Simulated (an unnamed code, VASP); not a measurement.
# Cross-check of EuO between VASP and the unnamed code

One calculation is typed for both programs; each brings its own data sets and cutoff. How far apart do they land? The cell is taken from a series of VASP runs on this material, whose earlier steps may have relaxed, scaled or displaced it; both programs get it as it stands.

Main program and level: unnamed code; plane waves, with VASP 6.6.1 beside it; relaxation of cell and atoms at PBE and relaxation of cell and atoms at PBEsol, DFT+U.

## 1. Set-up

Symmetry: Fm-3m, No. 225, cubic system. Conventional cell: a = 5.057 Å, b = 5.057 Å, c = 5.057 Å, α = 90.00°, β = 90.00°, γ = 90.00°. Nearest to Eu lie 6 O at 2.53 Å. Nearest to O lie 6 Eu at 2.53 Å. Farther neighbours and most contacts between anions are not listed.

## 2. The unnamed code: relaxation of cell and atoms, PBE

The unnamed code runs on its default PAW (the set named soft_2) files.

The relaxed volume is the usual yardstick between codes: its relative difference is about their pressure difference at one cell divided by the bulk modulus.

input.yaml

```yaml
crystal:
  lattice:
    - [0.0, 2.5285058288, 2.5285058288]
    - [2.5285058288, 0.0, 2.5285058288]
    - [2.5285058288, 2.5285058288, 0.0]
  atoms:
    - { symbol: Eu, position: [0.0, 0.0, 0.0], spin: 7.0 }
    - { symbol: O, position: [0.5, 0.5, 0.5] }
hamiltonian:
  xc: pbe
  pseudopotentials: { kind: paw }
magnetization:
  spin_polarized: true
kpoints:
  mp_grid: { grid: [12, 12, 12] }
scf:
  occupations: { method: gaussian, width: 0.05 }
relax:
  f_tol: 0.01
  max_steps: 60
  cell: { stress_tol: 0.05 }
output:
  forces: true
  stress: true
  write_density: true
  write_potential: true
  elf: true
  volumetric_format: npy
```

Launch:

```sh
dft run input.yaml --threads 4 --pin off --max-ram 9216MiB --backend cpu --events-out ev --progress --plain --runs-dir out
```

Numbers of over 12 decimals in the logs are rounded to 6 here.

The program printed:

```text
Engine: dft, aarch64-unknown-linux-gnu
Pseudopotentials: kind: paw
Pseudopotential: Eu, paw, valence charge 17, recommended cutoff 420 eV (normal), Eu.paw
Pseudopotential: O, paw, valence charge 6, recommended cutoff 420 eV (normal), O.paw
Functional definition: PBE
  parameter kappa = 0.804
  parameter beta = 0.066725
  exchange = pbe_x(kappa = kappa, mu = beta*pi^2/3)
  correlation = pbe_c(beta = beta)
Crystal: 2 atoms, lattice volume = 32.331 Å³
Basis set: ecut = 420 eV, 609 PW (Γ), exchange–correlation on 48×48×48 points (8 copies of the dense FFT grid, shifted against one another)
Bands: 19, of which v1, the nominal top of the filled ones, is band 12 counted from 1 (11 counted from 0)
Symmetry: 48 space group operations
Space group: Fm-3m (ITA 225), of the structure as read, at distance tolerance 3.2e-5 Å
Magnetic group: BNS 225.116 (UNI 1618), of the structure as read, at distance tolerance 3.2e-5 Å
k-points: 72 of 1728
Non-local potential: Eu, projectors of the file, l = 0: 3, l = 1: 2, l = 2: 2, l = 3: 3
Non-local potential: O, projectors of the file, l = 0: 2, l = 1: 2, l = 2: 1
PAW form: soft (Blöchl's): semilocal exchange-correlation on the pseudo side does not see the compensation charge
PAW one-centre angular grid: Eu, 590 points (default); XC on 64 Gauss nodes
PAW one-centre angular grid: O, 110 points (default); XC on 64 Gauss nodes
Initial density: superposition of atomic densities (chi_scale 0.1, normalization cell)
Starting moments: Σ|m| = 7 μB on 1 of 2 sites
Initial wavefunctions: pseudopotential atomic-orbital guess
Functional: x = pbe(κ = 0.804, μ = 0.219515), c = pbe(β = 0.066725)
SCF iter   1: F=—  HF=-9337.726008 eV  |F-HF|=—  |Δ(HF+E_count)|=         —  Δρ=6.80e-2 (↑6.37e-2 ↓6.80e-2)  dr2=5.69e0  dr2_m=2.15e-1  M=6.783 μB ∫|m|=6.857 μB  β_m=0.30  ethr=3.10e-3  ⟨swp⟩=5.8  Hψ=11277  notcnv=0
Mixer restart at iter 1: flushing history
preconditioner: auto → Kerker (q_TF=auto, 2.578 Å⁻¹)  [metal: Δε(μ)=0.009 eV  Ē_g=13.637 eV  σ=0.050 eV  W_gap=0.10  n_scr=14 (ndim 8)  ℏωp=29.9 eV  f_vac=0.000  D(μ)=5.86/eV (n_scr^D=112)]
spin=Collinear: Kerker preconditioning applied to the charge; magnetization (m = ρ↑ − ρ↓) channel mixes plain (no charge-response kernel on spin).
SCF iter   2: F=—  HF=-9336.798404 eV  |F-HF|=—  |Δ(HF+E_count)|=   9.28e-1  Δρ=3.43e-2 (↑3.26e-2 ↓3.43e-2)  dr2=1.41e0  dr2_m=1.21e-1  M=6.770 μB ∫|m|=6.880 μB  β_m=0.43  ethr=3.10e-3  ⟨swp⟩=2.2  Hψ=5947  notcnv=0  defer=146
SCF iter   3: F=—  HF=-9336.747980 eV  |F-HF|=—  |Δ(HF+E_count)|=   5.04e-2  Δρ=1.98e-2 (↑1.98e-2 ↓1.45e-2)  dr2=1.67e-1  dr2_m=3.20e-2  M=6.808 μB ∫|m|=6.957 μB  β_m=0.72  ethr=3.10e-3  ⟨swp⟩=2.7  Hψ=5400  notcnv=0  defer=146
SCF iter   4: F=—  HF=-9336.980193 eV  |F-HF|=—  |Δ(HF+E_count)|=         —  Δρ=9.93e-3 (↑9.93e-3 ↓4.00e-3)  dr2=5.25e-2  dr2_m=4.68e-3  M=6.888 μB ∫|m|=7.066 μB  β_m=0.72  ethr=7.26e-4  ⟨swp⟩=3.5  Hψ=5892  notcnv=0  defer=143
Mixer restart at iter 4: flushing history
SCF iter   5: F=—  HF=-9337.010388 eV  |F-HF|=—  |Δ(HF+E_count)|=   3.02e-2  Δρ=4.48e-3 (↑4.48e-3 ↓2.39e-3)  dr2=1.54e-2  dr2_m=6.14e-4  M=6.906 μB ∫|m|=7.086 μB  β_m=0.86  ethr=2.28e-4  ⟨swp⟩=2.7  Hψ=5828  notcnv=0  defer=143
SCF iter   6: F=—  HF=-9337.027805 eV  |F-HF|=—  |Δ(HF+E_count)|=   1.74e-2  Δρ=5.20e-3 (↑5.20e-3 ↓1.52e-3)  dr2=1.21e-2  dr2_m=1.65e-3  M=6.946 μB ∫|m|=7.130 μB  β_m=0.76  ethr=6.68e-5  ⟨swp⟩=2.1  Hψ=5038  notcnv=0  defer=143
SCF iter   7: F=—  HF=-9337.031440 eV  |F-HF|=—  |Δ(HF+E_count)|=   3.63e-3  Δρ=1.47e-3 (↑1.47e-3 ↓8.88e-4)  dr2=7.53e-4  dr2_m=1.12e-4  M=6.956 μB ∫|m|=7.143 μB  β_m=0.70  ethr=5.26e-5  ⟨swp⟩=2.6  Hψ=5699  notcnv=0  defer=143
SCF iter   8: F=—  HF=-9337.031710 eV  |F-HF|=—  |Δ(HF+E_count)|=   2.70e-4  Δρ=4.36e-4 (↑4.31e-4 ↓4.36e-4)  dr2=1.72e-4  dr2_m=7.75e-6  M=6.958 μB ∫|m|=7.146 μB  β_m=0.85  ethr=3.27e-6  ⟨swp⟩=2.0  Hψ=4743  notcnv=0  defer=143
SCF iter   9: F=—  HF=-9337.031888 eV  |F-HF|=—  |Δ(HF+E_count)|=   1.78e-4  Δρ=1.13e-4 (↑1.13e-4 ↓1.07e-4)  dr2=1.20e-5  dr2_m=6.20e-7  M=6.958 μB ∫|m|=7.148 μB  β_m=0.93  ethr=7.47e-7  ⟨swp⟩=2.0  Hψ=4230  notcnv=0  defer=143
SCF iter  10: F=—  HF=-9337.030038 eV  |F-HF|=—  |Δ(HF+E_count)|=   1.85e-3  Δρ=5.81e-5 (↑5.81e-5 ↓2.10e-5)  dr2=7.04e-7  dr2_m=3.19e-7  M=6.959 μB ∫|m|=7.149 μB  β_m=0.94  ethr=5.22e-8  ⟨swp⟩=2.4  Hψ=4129  notcnv=0  defer=143
SCF iter  11: F=—  HF=-9337.030038 eV  |F-HF|=—  |Δ(HF+E_count)|=   8.23e-7  Δρ=1.34e-5 (↑1.34e-5 ↓4.83e-6)  dr2=4.29e-8  dr2_m=1.48e-8  M=6.959 μB ∫|m|=7.150 μB  β_m=0.97  ethr=3.06e-9  ⟨swp⟩=2.0  Hψ=4399  notcnv=0  defer=143
SCF iter  12: F=-9337.030039 eV  HF=-9337.030039 eV  |F-HF|=1.33e-8  |Δ(HF+E_count)|=   3.45e-8  Δρ=7.16e-6 (↑7.16e-6 ↓9.93e-7)  dr2=1.56e-8  dr2_m=3.49e-9  M=6.959 μB ∫|m|=7.150 μB  ethr=1.87e-10  ⟨swp⟩=7.0  Hψ=16119  notcnv=0
SCF 1 converged in 12 iterations: F = -9337.030039 eV  dr2 = 1.56e-8
  greatest PAW one-centre occupation: 1.000 electrons in one spin orbital (limit 2), on the Eu atom at site 0 (counted from 0), in its partial waves of l = 0
relax step   1: F+E_penalty+E_count = -9337.03003851 eV  Δ(F+E_penalty+E_count) = +0.000e0 eV  max|allowed force component| = 6.064e-30 eV/Å  Δτ_max = 0.0000 Å  P = +0.314 GPa  Ω = 32.331 Å³  (12 SCF iters, dr2 threshold 1.00e-7 eV, accepted)
[...]
relax step   2: F+E_penalty+E_count = -9337.02955992 eV  Δ(F+E_penalty+E_count) = +4.786e-4 eV  max|allowed force component| = 5.233e-29 eV/Å  Δτ_max = 0.0000 Å  P = -0.258 GPa  Ω = 32.513 Å³  energy of the carried Pulay correction = -5.086e-4 eV  (6 SCF iters, dr2 threshold 2.00e-7 eV, accepted)
[...]
relax step   3: F+E_penalty+E_count = -9337.02985705 eV  Δ(F+E_penalty+E_count) = -2.971e-4 eV  max|allowed force component| = 7.350e-29 eV/Å  Δτ_max = 0.0000 Å  P = -0.002 GPa  Ω = 32.431 Å³  energy of the carried Pulay correction = -2.787e-4 eV  (6 SCF iters, dr2 threshold 1.67e-7 eV, accepted)
[...]
relax step   4: F+E_penalty+E_count = -9337.03014661 eV  Δ(F+E_penalty+E_count) = -2.896e-4 eV  max|allowed force component| = 6.271e-29 eV/Å  Δτ_max = 0.0000 Å  P = +0.012 GPa  Ω = 32.431 Å³  stress off target by 1.25e-2 GPa  SCF on the basis re-selected at this cell (its energy is not comparable with the rows above)  (8 SCF iters)
basis re-selected at this cell: Δ(F+E_penalty+E_count) = -2.896e-4 eV, ΔP = +0.014 GPa vs the last step (what re-selecting the basis moved, of the pressure what is left beyond the Pulay correction that the steps carried, after the strain that the cell walked since its last selection, with what the two solves' SCF thresholds leave and, on support functions, any second-order correction that the steps lacked; it is no m [...]
SCF converged after 8 iterations
Magnetization: 6.9595 μB (14.9798 up, 8.0202 down)
Absolute magnetization: 7.1507 μB (∫|ρ↑−ρ↓|, with the PAW one-centre terms)
Spin contamination: 0.0152 ħ² per cell (⟨S²⟩ above its minimum at these occupations)
Per-site moments (μB) at R_I (Å): [(6.583129, 1.044078), (-0.078435, 1.044078)]
Free energy (F): -9337.030147 eV
Harris-Foulkes:  -9337.030147 eV  (|F-HF|=3.64e-12)
Internal energy: -9337.028705 eV  (E = F + TS)
E sigma→0 (E₀):  -9337.029426 eV
Entropy (-TS):   -0.001442 eV (-0.721 meV/atom)
Fermi energy:    14.833086 eV
--- Per-component energies (eV) ---
  E_band       = 79.001056
  E_kinetic    = 533.429076
  E_local      = -1888.669961  (includes V_loc(G=0)·N_el)
  E_nonlocal   = 512.463945
  E_hartree    = 737.711333
  E_xc         = -255.426178
  E_vxc        = -302.798461  (∫ρ·V_xc dr)
  E_paw        = -6541.060594  (= ΣΔE_a)
  E_vpaw       = -250.848598  (= ΣTr[D̂ρ^β])
  E_aug_tail   = 0.002428  (compensation charges beyond the density's cutoff)
  E_ewald      = -2435.478754
  E_smearing   = -0.001442  (= −TS)
  E_closure    = -0.000000  (closes the sum)
  Σ components = -9337.030147   (vs F -9337.030147, Δ=0.00e0)
--- Forces (eV/Å), atoms counted from 1 ---
  atom   1  Eu     0.00000000    -0.00000000     0.00000000
  atom   2  O     -0.00000000     0.00000000     0.00000000
  max |Σ_I F_I| component: 1.27e-28 eV/Å
--- Stress (GPa, compression-positive) ---
        0.012498      -0.000000      -0.000000
       -0.000000       0.012498       0.000000
       -0.000000       0.000000       0.012498
  P = ⅓ Tr σ = 0.0125 GPa (0.125 kbar)
--- Band table (eV; the first three rows and the last of 144) ---
  k-point 0 ↑: bands = [... 8 lower, 14.1338, 14.5813, 14.5813, 14.5813, 14.6840, 14.9166, 14.9166, 14.9166, ... 3 higher]
  k-point 1 ↑: bands = [... 8 lower, 14.1232, 14.5496, 14.5496, 14.5819, 14.7763, 14.8631, 14.8631, 15.1306, ... 3 higher]
  k-point 2 ↑: bands = [... 8 lower, 14.1063, 14.4798, 14.4798, 14.5836, 14.6898, 14.7540, 14.7540, 16.0117, ... 3 higher]
  k-point 71 ↓: bands = [... 8 lower, 17.1537, 17.1537, 19.0182, 19.0182, 19.1515, 19.2134, 19.2214, 19.6848, ... 3 higher]
--- Relaxed structure (3 steps of the walk, 3 accepted, 1 SCFs on fresh bases) ---
  F+E_penalty+E_count = -9337.03014661 eV   max|allowed force component| = 6.271e-29 eV/Å   (the final SCF, on the basis selected at the relaxed cell)
  cell:  # Å, volume = 32.4308 Å³
    - [0, 2.531099, 2.531099]
    - [2.531099, 0, 2.531099]
    - [2.531099, 2.531099, 0]
  atoms:
    - { symbol: Eu, position: [0, 0, 0] }
    - { symbol: O, position: [0.500000, 0.500000, 0.500000] }
```

Wall time 6.9 s (4 threads of Arm Neoverse V1, shared host); peak memory 0.39 GiB.

[end of part 1 of 2]

[Lines on the potential files, build, host, timing and source positions are cut from VASP's logs without a mark.]

[Logs are printed without paths, hosts, clocks, repeated set-up lines and the standing remarks that a program may print on its own settings, such as how far it seeks lower states.]

[Hosts, paths, dates, database ids (printed as entryN), source tags and the programs' standing remarks are cut or masked in the printed files.]
